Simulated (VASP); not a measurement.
# What goes wrong when the modes of LuH2 are computed with a bad input

Aim: see how common mistakes in a phonon run show up, on LuH2. The starting structure is a measured crystal structure from the Crystallography Open Database.

Program: VASP 6.6.1. Level of theory: Kohn-Sham DFT with plane waves and PAW; LDA. Results are calculated unless marked as measured.

### Step 1. The structure

The structure is cubic, space group Fm-3m (No. 225). The conventional cell has a = 5.033 Å, b = 5.033 Å, c = 5.033 Å, α = 90.00°, β = 90.00°, γ = 90.00°. Nearest to Lu lie 8 H at 2.18 Å. Nearest to H lie 4 Lu at 2.18 Å. Farther neighbours are not listed.

Coordinates:

```xyz
3
Lattice="0.0000 2.5165 2.5165 2.5165 0.0000 2.5165 2.5165 2.5165 0.0000" Properties=species:S:1:pos:R:3 pbc="T T T"
Lu    0.0000    0.0000    0.0000
H     3.7748    3.7748    3.7748
H     1.2583    1.2583    1.2583
```

### Step 2. Reference modes

The cell comes from a relaxation at this level, not shown (29.73 Å³).

File INCAR:

```
SYSTEM = LuH2
PREC = Accurate
ENCUT = 450
EDIFF = 1E-08
NELM = 100
ISMEAR = 1
SIGMA = 0.15
LREAL = .FALSE.
ALGO = Normal
GGA = CA
NBANDS = 11
LORBIT = 11
LWAVE = .FALSE.
LCHARG = .FALSE.
KPAR = 2
IBRION = 8
ISIF = 2
```

File POSCAR:

```
LuH2
1.0
    0.0000000000      2.4588198361      2.4588198361
    2.4588198361      0.0000000000      2.4588198361
    2.4588198361      2.4588198361      0.0000000000
Lu H
1 2
Direct
    0.0000000000      0.0000000000      0.0000000000
    0.7500000000      0.7500000000      0.7500000000
    0.2500000000      0.2500000000      0.2500000000
```

File KPOINTS:

```
Automatic mesh
0
Gamma
12 12 12
0 0 0
```

Potentials, in the order of the species: Lu_3 and H (PBE family, release 64).

The run is started by

```
$ mpirun -np 2 vasp_std
```

The program printed:

```text
[banner, memory and clock lines left out]
running    2 mpi-ranks, on    1 nodes
 distrk:  each k-point on    1 cores,    2 groups
 distr:  one band on    1 cores,    1 groups

 POSCAR found type information on POSCAR LuH
 POSCAR found :  2 types and       3 ions
|                                                                             |
|               ----> ADVICE to this user running VASP <----                  |
|                                                                             |
|     You enforced a specific xc type in the INCAR file but a different       |
|     [... a line on the potential file left out ...]
|     I HOPE YOU KNOW WHAT YOU ARE DOING!                                     |
|                                                                             |

 LDA part: xc-table for (Slater(with rela. corr.)+CA(PZ))
 , standard interpolation
 POSCAR, INCAR and KPOINTS ok, starting setup
 FFT: planning ... GRIDC
 FFT: planning ... GRID_SOFT
 FFT: planning ... GRID
 WAVECAR not read
 entering main loop
       N       E                     dE             d eps       ncg     rms          rms(c)
DAV:   1     0.127219612005E+02    0.12722E+02   -0.49957E+03  2487   0.959E+02
DAV:   2    -0.139558481798E+02   -0.26678E+02   -0.25769E+02  2547   0.381E+02
DAV:   3    -0.145603926891E+02   -0.60454E+00   -0.60331E+00  2527   0.478E+01
DAV:   4    -0.145638776304E+02   -0.34849E-02   -0.34839E-02  2473   0.161E+00
DAV:   5    -0.145638843246E+02   -0.66942E-05   -0.66900E-05  2236   0.699E-02    0.271E+01
DAV:   6    -0.141426044517E+02    0.42128E+00   -0.35868E-01  2572   0.907E+00    0.170E+01
DAV:   7    -0.140518211315E+02    0.90783E-01   -0.54752E-01  2573   0.109E+01    0.174E+00
DAV:   8    -0.140377257562E+02    0.14095E-01   -0.56640E-02  2607   0.378E+00    0.144E-01
DAV:   9    -0.140375644148E+02    0.16134E-03   -0.20201E-03  2549   0.560E-01    0.712E-02
DAV:  10    -0.140375604616E+02    0.39532E-05   -0.14819E-04  2576   0.161E-01    0.820E-02
DAV:  11    -0.140375556517E+02    0.48099E-05   -0.16318E-05  2589   0.640E-02    0.194E-03
DAV:  12    -0.140375557233E+02   -0.71624E-07   -0.62141E-07  2339   0.797E-03    0.263E-03
DAV:  13    -0.140375557237E+02   -0.39063E-09   -0.36982E-09  1203   0.826E-04
   1 F= -.14037556E+02 E0= -.14037653E+02  d E =0.290392E-03
 Linear response reoptimize wavefunctions to high precision
DAV:   1    -0.140375557179E+02    0.58071E-08   -0.88481E-09  2554   0.143E-03
DAV:   2    -0.140375557179E+02   -0.16371E-10   -0.30509E-10  1121   0.153E-04
 Linear response DOF=           2
 Linear response progress:
  Degree of freedom:   1/  2
       N       E                     dE             d eps       ncg     rms          rms(c)
RMM:   1    -0.297432605009E+00   -0.29743E+00   -0.33028E+02  3619   0.957E+02
RMM:   2    -0.934087843271E-01    0.20402E+00   -0.26034E-01  8819   0.438E+00    0.280E-01
RMM:   3    -0.931265303073E-01    0.28225E-03   -0.10322E-02  7901   0.132E+00    0.104E-01
RMM:   4    -0.931228316891E-01    0.36986E-05   -0.17956E-03  8705   0.290E-01    0.302E-02
RMM:   5    -0.931269404329E-01   -0.41087E-05   -0.17131E-04  8566   0.824E-02    0.845E-03
RMM:   6    -0.931395962125E-01   -0.12656E-04   -0.20729E-05  9333   0.170E-02    0.378E-03
RMM:   7    -0.931457326518E-01   -0.61364E-05   -0.37862E-06  8526   0.116E-02    0.670E-04
RMM:   8    -0.931453444659E-01    0.38819E-06   -0.45582E-07  8878   0.222E-03    0.511E-04
RMM:   9    -0.931450786513E-01    0.26581E-06   -0.50504E-08  8698   0.104E-03    0.575E-05
RMM:  10    -0.931450425425E-01    0.36109E-07   -0.79786E-09  8954   0.283E-04    0.138E-05
RMM:  11    -0.931449477785E-01    0.94764E-07    0.38642E-09  8744   0.190E-04    0.475E-06
RMM:  12    -0.931449771051E-01   -0.29327E-07    0.19271E-08  8977   0.147E-04    0.144E-06
RMM:  13    -0.931449853663E-01   -0.82613E-08    0.11725E-08  8726   0.137E-04    0.126E-06
 first order change of Fermi-energy   0.10786E-03
 force on displaced ion       1 direction 1 :  -7.883   0.000   0.000
 Linear response progress:
  Degree of freedom:   2/  2
       N       E                     dE             d eps       ncg     rms          rms(c)
RMM:   1    -0.196085247134E-01   -0.19609E-01   -0.37058E-02  7754   0.920E+00
RMM:   2    -0.163193045498E-01    0.32892E-02   -0.41180E-03 13179   0.629E-01    0.202E-01
RMM:   3    -0.166594491587E-01   -0.34014E-03   -0.21768E-04 13201   0.135E-01    0.120E-01
RMM:   4    -0.173330633906E-01   -0.67361E-03   -0.94618E-05 12992   0.111E-01    0.480E-03
RMM:   5    -0.173257854060E-01    0.72780E-05   -0.41385E-06 13308   0.289E-02    0.334E-03
RMM:   6    -0.173403479401E-01   -0.14563E-04   -0.34504E-07 13187   0.909E-03    0.570E-04
RMM:   7    -0.173417681149E-01   -0.14202E-05   -0.54990E-08 14182   0.249E-03    0.154E-04
RMM:   8    -0.173419817751E-01   -0.21366E-06   -0.36575E-09 13557   0.711E-04    0.543E-05
RMM:   9    -0.173419580979E-01    0.23677E-07   -0.57971E-10 14140   0.229E-04    0.156E-05
RMM:  10    -0.173420211240E-01   -0.63026E-07   -0.28231E-10 13683   0.891E-05    0.557E-06
RMM:  11    -0.173420177552E-01    0.33689E-08   -0.28549E-10 14391   0.438E-05    0.171E-06
 first order change of Fermi-energy  -0.85943E-05
 force on displaced ion       2 direction 1 :  -4.831  -0.000  -0.000
 Linear response finished
```

Elapsed: 27 s, on 2 MPI ranks of Intel Xeon 6975P-C (Granite Rapids), shared host; peak memory 0.53 GiB; 53 s of CPU time.

The logs omit lines about the potential files and the build; timing stands in the text.

OUTCAR, selected parts (step 2):

```text
ion  position               nearest neighbor table
   1  0.000  0.000  0.000-   2 2.13   2 2.13   2 2.13   2 2.13   3 2.13   3 2.13   3 2.13   3 2.13

  LATTYP: Found a face centered cubic cell.
 ALAT       =     4.9176396722

 Subroutine GETGRP returns: Found 48 space group operations
 (whereof 48 operations were pure point group operations)

The static configuration has the point symmetry O_h .

 Found     72 irreducible k-points:

   k-points           NKPTS =     72   k-points in BZ     NKDIM =     72   number of bands    NBANDS=     11

   dimension x,y,z NGX =    24 NGY =   24 NGZ =   24
   dimension x,y,z NGXF=    48 NGYF=   48 NGZF=   48

   ENCUT  =  450.0 eV  33.07 Ry    5.75 a.u.   6.01  6.01  6.01*2*pi/ulx,y,z

   NELECT =      11.0000    total number of electrons

 k-points in reciprocal lattice and weights: Automatic mesh
   0.00000000  0.00000000  0.00000000       0.001
   0.08333333  0.00000000  0.00000000       0.005
   0.16666667  0.00000000  0.00000000       0.005
   0.25000000  0.00000000  0.00000000       0.005
   0.33333333  0.00000000  0.00000000       0.005
   0.41666667  0.00000000  0.00000000       0.005
   0.50000000  0.00000000  0.00000000       0.002
   0.08333333  0.08333333  0.00000000       0.003
   0.16666667  0.08333333  0.00000000       0.014
[...]
-0.33333333  0.50000000  0.16666667       0.007
  -0.25000000  0.50000000  0.25000000       0.003

 average (electrostatic) potential at core
       1 -31.3859       2 -33.0381       3 -33.0381

  Total       -0.0009491     -0.0009491     -0.0009491     -0.0000000      0.0000000      0.0000000
  in kB       -0.0511448     -0.0511448     -0.0511448     -0.0000000      0.0000000      0.0000000
  external PRESSURE =      -0.0511448 kB  Pullay stress =       0.0000000 kB

  energy-cutoff  :      450.00
  volume of cell :       29.73
      direct lattice vectors                 reciprocal lattice vectors
     0.000000000  2.458819836  2.458819836    -0.203349588  0.203349588  0.203349588
     2.458819836  0.000000000  2.458819836     0.203349588 -0.203349588  0.203349588
     2.458819836  2.458819836  0.000000000     0.203349588  0.203349588 -0.203349588

 POSITION                                       TOTAL-FORCE (eV/Angst)
 -----------------------------------------------------------------------------------
      0.00000      0.00000      0.00000        -0.000000     -0.000000     -0.000000
      3.68823      3.68823      3.68823         0.000000      0.000000      0.000000
      1.22941      1.22941      1.22941        -0.000000     -0.000000     -0.000000
 -----------------------------------------------------------------------------------
    total drift:                               -0.000000      0.000000      0.000000

 Eigenvectors and eigenvalues of the dynamical matrix
 ----------------------------------------------------

   1 f  =   37.406343 THz   235.030983 2PiTHz 1247.741287 cm-1   154.700134 meV
             X         Y         Z           dx          dy          dz
      0.000000  0.000000  0.000000     0.000000    0.000000   -0.000000
      3.688230  3.688230  3.688230    -0.702482   -0.080742   -0.000000
      1.229410  1.229410  1.229410     0.702482    0.080742   -0.000000

   2 f  =   37.406343 THz   235.030983 2PiTHz 1247.741287 cm-1   154.700134 meV
             X         Y         Z           dx          dy          dz
      0.000000  0.000000  0.000000     0.000000    0.000000   -0.000000
      3.688230  3.688230  3.688230     0.000000    0.000000   -0.707107
      1.229410  1.229410  1.229410    -0.000000   -0.000000    0.707107

   3 f  =   37.406343 THz   235.030983 2PiTHz 1247.741287 cm-1   154.700134 meV
             X         Y         Z           dx          dy          dz
      0.000000  0.000000  0.000000    -0.000000    0.000000    0.000000
      3.688230  3.688230  3.688230     0.080742   -0.702482   -0.000000
      1.229410  1.229410  1.229410    -0.080742    0.702482    0.000000

   4 f  =   31.199108 THz   196.029779 2PiTHz 1040.690233 cm-1   129.029086 meV
             X         Y         Z           dx          dy          dz
      0.000000  0.000000  0.000000     0.101808    0.022543   -0.020970
      3.688230  3.688230  3.688230    -0.672993   -0.149021    0.138623
      1.229410  1.229410  1.229410    -0.672993   -0.149021    0.138623

   5 f  =   31.199108 THz   196.029779 2PiTHz 1040.690233 cm-1   129.029086 meV
             X         Y         Z           dx          dy          dz
      0.000000  0.000000  0.000000     0.019238    0.009982    0.104130
      3.688230  3.688230  3.688230    -0.127174   -0.065984   -0.688343
      1.229410  1.229410  1.229410    -0.127174   -0.065984   -0.688343

   6 f  =   31.199108 THz   196.029779 2PiTHz 1040.690233 cm-1   129.029086 meV
             X         Y         Z           dx          dy          dz
      0.000000  0.000000  0.000000    -0.024038    0.103465   -0.005477
      3.688230  3.688230  3.688230     0.158904   -0.683946    0.036204
      1.229410  1.229410  1.229410     0.158904   -0.683946    0.036204

   7 f/i=    0.001662 THz     0.010446 2PiTHz    0.055454 cm-1     0.006875 meV
             X         Y         Z           dx          dy          dz
      0.000000  0.000000  0.000000     0.521474    0.846612    0.000242
      3.688230  3.688230  3.688230     0.039443    0.064036    0.000018
      1.229410  1.229410  1.229410     0.039443    0.064036    0.000018

   8 f/i=    0.001662 THz     0.010446 2PiTHz    0.055454 cm-1     0.006875 meV
             X         Y         Z           dx          dy          dz
      0.000000  0.000000  0.000000     0.846600   -0.521465   -0.005536
      3.688230  3.688230  3.688230     0.064035   -0.039443   -0.000419
      1.229410  1.229410  1.229410     0.064035   -0.039443   -0.000419

   9 f/i=    0.001662 THz     0.010446 2PiTHz    0.055454 cm-1     0.006875 meV
             X         Y         Z           dx          dy          dz
      0.000000  0.000000  0.000000     0.004587   -0.003109    0.994312
      3.688230  3.688230  3.688230     0.000347   -0.000235    0.075208
      1.229410  1.229410  1.229410     0.000347   -0.000235    0.075208

 ELASTIC MODULI CONTR FROM IONIC RELAXATION (kBar)
 Direction    XX          YY          ZZ          XY          YZ          ZX
 --------------------------------------------------------------------------------
 XX          -0.0000     -0.0000      0.0000     -0.0000      0.0000      0.0000
 YY          -0.0000     -0.0000     -0.0000      0.0000      0.0000      0.0000
 ZZ           0.0000     -0.0000     -0.0000      0.0000     -0.0000      0.0000
 XY          -0.0000      0.0000      0.0000   -351.7135      0.0000     -0.0000
 YZ           0.0000      0.0000     -0.0000      0.0000   -351.7135     -0.0000
 ZX           0.0000      0.0000      0.0000     -0.0000     -0.0000   -351.7135
 --------------------------------------------------------------------------------
```

The data set Lu_3 holds the 4f electrons frozen in the core, so no f bands or f moments appear. This run has no spin polarisation. Its electron count is odd, so without a moment it is a metal by construction. Energies printed during the response cycles are not total energies of the cell. The PAW data sets were made with PBE, a small mismatch for LDA.

Reference: the zone-centre modes are T2g 1247.7, T1u 1040.7 cm⁻¹.

### Step 3. Modes with finite displacements, else as the reference

Against step 2 the input has IBRION = 6, NFREE = 2 and POTIM = 0.015 (also changed: NSW).

INCAR, as its differences from that of step 2:

```diff
@@ -15,3 +15,6 @@
 KPAR = 2
-IBRION = 8
+IBRION = 6
+NFREE = 2
+POTIM = 0.015
+NSW = 1
 ISIF = 2
```

POSCAR is that of step 2.

KPOINTS is that of step 2.

The run is started by

```
$ mpirun -np 2 vasp_std
```

The program printed:

```text
[banner, memory and clock lines left out]
running    2 mpi-ranks, on    1 nodes
[...]
[... a notice as in an earlier step ...]

 LDA part: xc-table for (Slater(with rela. corr.)+CA(PZ))
 , standard interpolation
 POSCAR, INCAR and KPOINTS ok, starting setup
[...]
entering main loop
       N       E                     dE             d eps       ncg     rms          rms(c)
[... 13 cycles as in an earlier step ...]
   1 F= -.14037556E+02 E0= -.14037653E+02  d E =0.290392E-03
[... from here on, the cycles between the ionic steps are left out ...]
   2 F= -.14036669E+02 E0= -.14036766E+02  d E =0.290682E-03
   3 F= -.14036669E+02 E0= -.14036766E+02  d E =0.290681E-03
   4 F= -.14037012E+02 E0= -.14037112E+02  d E =0.297407E-03
   5 F= -.14037012E+02 E0= -.14037112E+02  d E =0.297407E-03
 Finite differences progress:
  Degree of freedom:   2/  2
  Displacement:        2/  2
  Total:               4/  4
```

Wall time 20 s (2 MPI ranks); peak memory 0.46 GiB.

From OUTCAR (step 3):

```text
  Total       -0.0014129     -0.0004795     -0.0004795      0.0000000     -0.0649790      0.0000000
  in kB       -0.0761407     -0.0258401     -0.0258401      0.0000000     -3.5016579      0.0000000
  external PRESSURE =      -0.0426070 kB  Pullay stress =       0.0000000 kB

 POSITION                                       TOTAL-FORCE (eV/Angst)
 -----------------------------------------------------------------------------------
      0.00000      0.00000      0.00000        -0.059056     -0.000000     -0.000000
      3.67323      3.68823      3.68823         0.072475      0.000000      0.000000
      1.22941      1.22941      1.22941        -0.013419      0.000000      0.000000
 -----------------------------------------------------------------------------------
    total drift:                               -0.000027      0.000000      0.000000

  FREE ENERGIE OF THE ION-ELECTRON SYSTEM (eV)
  ---------------------------------------------------
  free  energy   TOTEN  =       -14.0370123772 eV

  energy  without entropy=      -14.0373097841  energy(sigma->0) =      -14.03711151

[... 2 parts as in an earlier step ...]

[... 1 further part left out ...]
[key lines of the parts left out:]
E-fermi :   3.0367
```

The last energy, forces and stress in OUTCAR belong to the last displaced cell, not to that of POSCAR.

With finite displacements, else as the reference the modes are T2g 1247.9, T1u 1040.4 cm⁻¹; the largest shift is -0.3 cm⁻¹, in T1u, from the reference.

### Step 4. Modes with a k mesh far too coarse

A slip made on purpose: a k mesh far too coarse. Against step 2 the input has a 2×2×2 mesh (also changed: NELM and KPAR).

File INCAR:

```
SYSTEM = LuH2
PREC = Accurate
ENCUT = 450
EDIFF = 1E-08
NELM = 60
ISMEAR = 1
SIGMA = 0.15
LREAL = .FALSE.
ALGO = Normal
GGA = CA
NBANDS = 11
LORBIT = 11
LWAVE = .FALSE.
LCHARG = .FALSE.
IBRION = 8
ISIF = 2
```

POSCAR is that of step 3.

File KPOINTS:

```
Automatic mesh
0
Gamma
2 2 2
0 0 0
```

The run is started by

```
$ mpirun -np 2 vasp_std
```

The program printed:

```text
[banner, memory and clock lines left out]
running    2 mpi-ranks, on    1 nodes
[...]
[... a notice as in an earlier step ...]

 LDA part: xc-table for (Slater(with rela. corr.)+CA(PZ))
 , standard interpolation
|                                                                             |
|           W    W    AA    RRRRR   N    N  II  N    N   GGGG   !!!           |
|           W    W   A  A   R    R  NN   N  II  NN   N  G    G  !!!           |
|           W    W  A    A  R    R  N N  N  II  N N  N  G       !!!           |
|           W WW W  AAAAAA  RRRRR   N  N N  II  N  N N  G  GGG   !            |
|           WW  WW  A    A  R   R   N   NN  II  N   NN  G    G                |
|           W    W  A    A  R    R  N    N  II  N    N   GGGG   !!!           |
|                                                                             |
|     The number of bands has been changed from the values supplied in        |
|     The orbitals not found in the WAVECAR file will be initialized with     |
[...]
RMM:   9    -0.104752487533E+00    0.10329E-06   -0.20420E-10   206   0.214E-04    0.305E-05
RMM:  10    -0.104752531808E+00   -0.44276E-07   -0.71368E-11   195   0.751E-05    0.287E-06
RMM:  11    -0.104752530028E+00    0.17804E-08   -0.22650E-10   229   0.969E-06    0.113E-06
 first order change of Fermi-energy  -0.47573E-06
 force on displaced ion       1 direction 1 :  -0.639   0.000   0.000
 Linear response progress:
  Degree of freedom:   2/  2
       N       E                     dE             d eps       ncg     rms          rms(c)
RMM:   1    -0.190543095584E-01   -0.19054E-01   -0.27888E-02   174   0.810E+00
RMM:   2    -0.172983353510E-01    0.17560E-02   -0.23860E-03   252   0.413E-01    0.274E-01
RMM:   3    -0.176894907488E-01   -0.39116E-03   -0.24923E-04   250   0.161E-01    0.135E-01
RMM:   4    -0.182860343639E-01   -0.59654E-03   -0.69224E-05   245   0.793E-02    0.385E-02
[...]
RMM:  10    -0.185395770634E-01   -0.57439E-07   -0.22855E-09   260   0.678E-05    0.776E-06
RMM:  11    -0.185395600253E-01    0.17038E-07    0.28074E-10   258   0.193E-05    0.139E-06
RMM:  12    -0.185395595578E-01    0.46748E-09   -0.20229E-10   227   0.870E-06    0.619E-07
 first order change of Fermi-energy  -0.30955E-06
 force on displaced ion       2 direction 1 :  -3.116   0.000   0.000
 Linear response finished
```

Run time: 2.6 s. Hardware: 2 MPI ranks; peak memory 0.24 GiB; 4.2 s of CPU time.

OUTCAR, selected parts (step 4):

```text
  Total        1.3355509      1.3355509      1.3355509      0.0000000     -0.0000000     -0.0000000
  in kB       71.9715601     71.9715601     71.9715601      0.0000000     -0.0000000     -0.0000000
  external PRESSURE =      71.9715601 kB  Pullay stress =       0.0000000 kB

 POSITION                                       TOTAL-FORCE (eV/Angst)
 -----------------------------------------------------------------------------------
      0.00000      0.00000      0.00000         0.000000     -0.000000      0.000000
      3.68823      3.68823      3.68823        -0.000000      0.000000     -0.000000
      1.22941      1.22941      1.22941         0.000000      0.000000      0.000000
 -----------------------------------------------------------------------------------
    total drift:                               -0.000000      0.000000      0.000000

[... 1 part as in an earlier step ...]

[... 1 further part left out ...]
```

With a k mesh far too coarse the modes are T2g 1268.4, T1u 294.8 cm⁻¹; the largest shift is -745.9 cm⁻¹, in T1u, from the reference.

(Continued in part 2 of 2.)

[Lines on the potential files, build, host, timing and source positions are cut from VASP's logs without a mark.]

[Logs are printed without paths, hosts, clocks, repeated set-up lines and the standing remarks that a program may print on its own settings, such as how far it seeks lower states.]

[Hosts, paths, dates, database ids (printed as entryN), source tags and the programs' standing remarks are cut or masked in the printed files.]
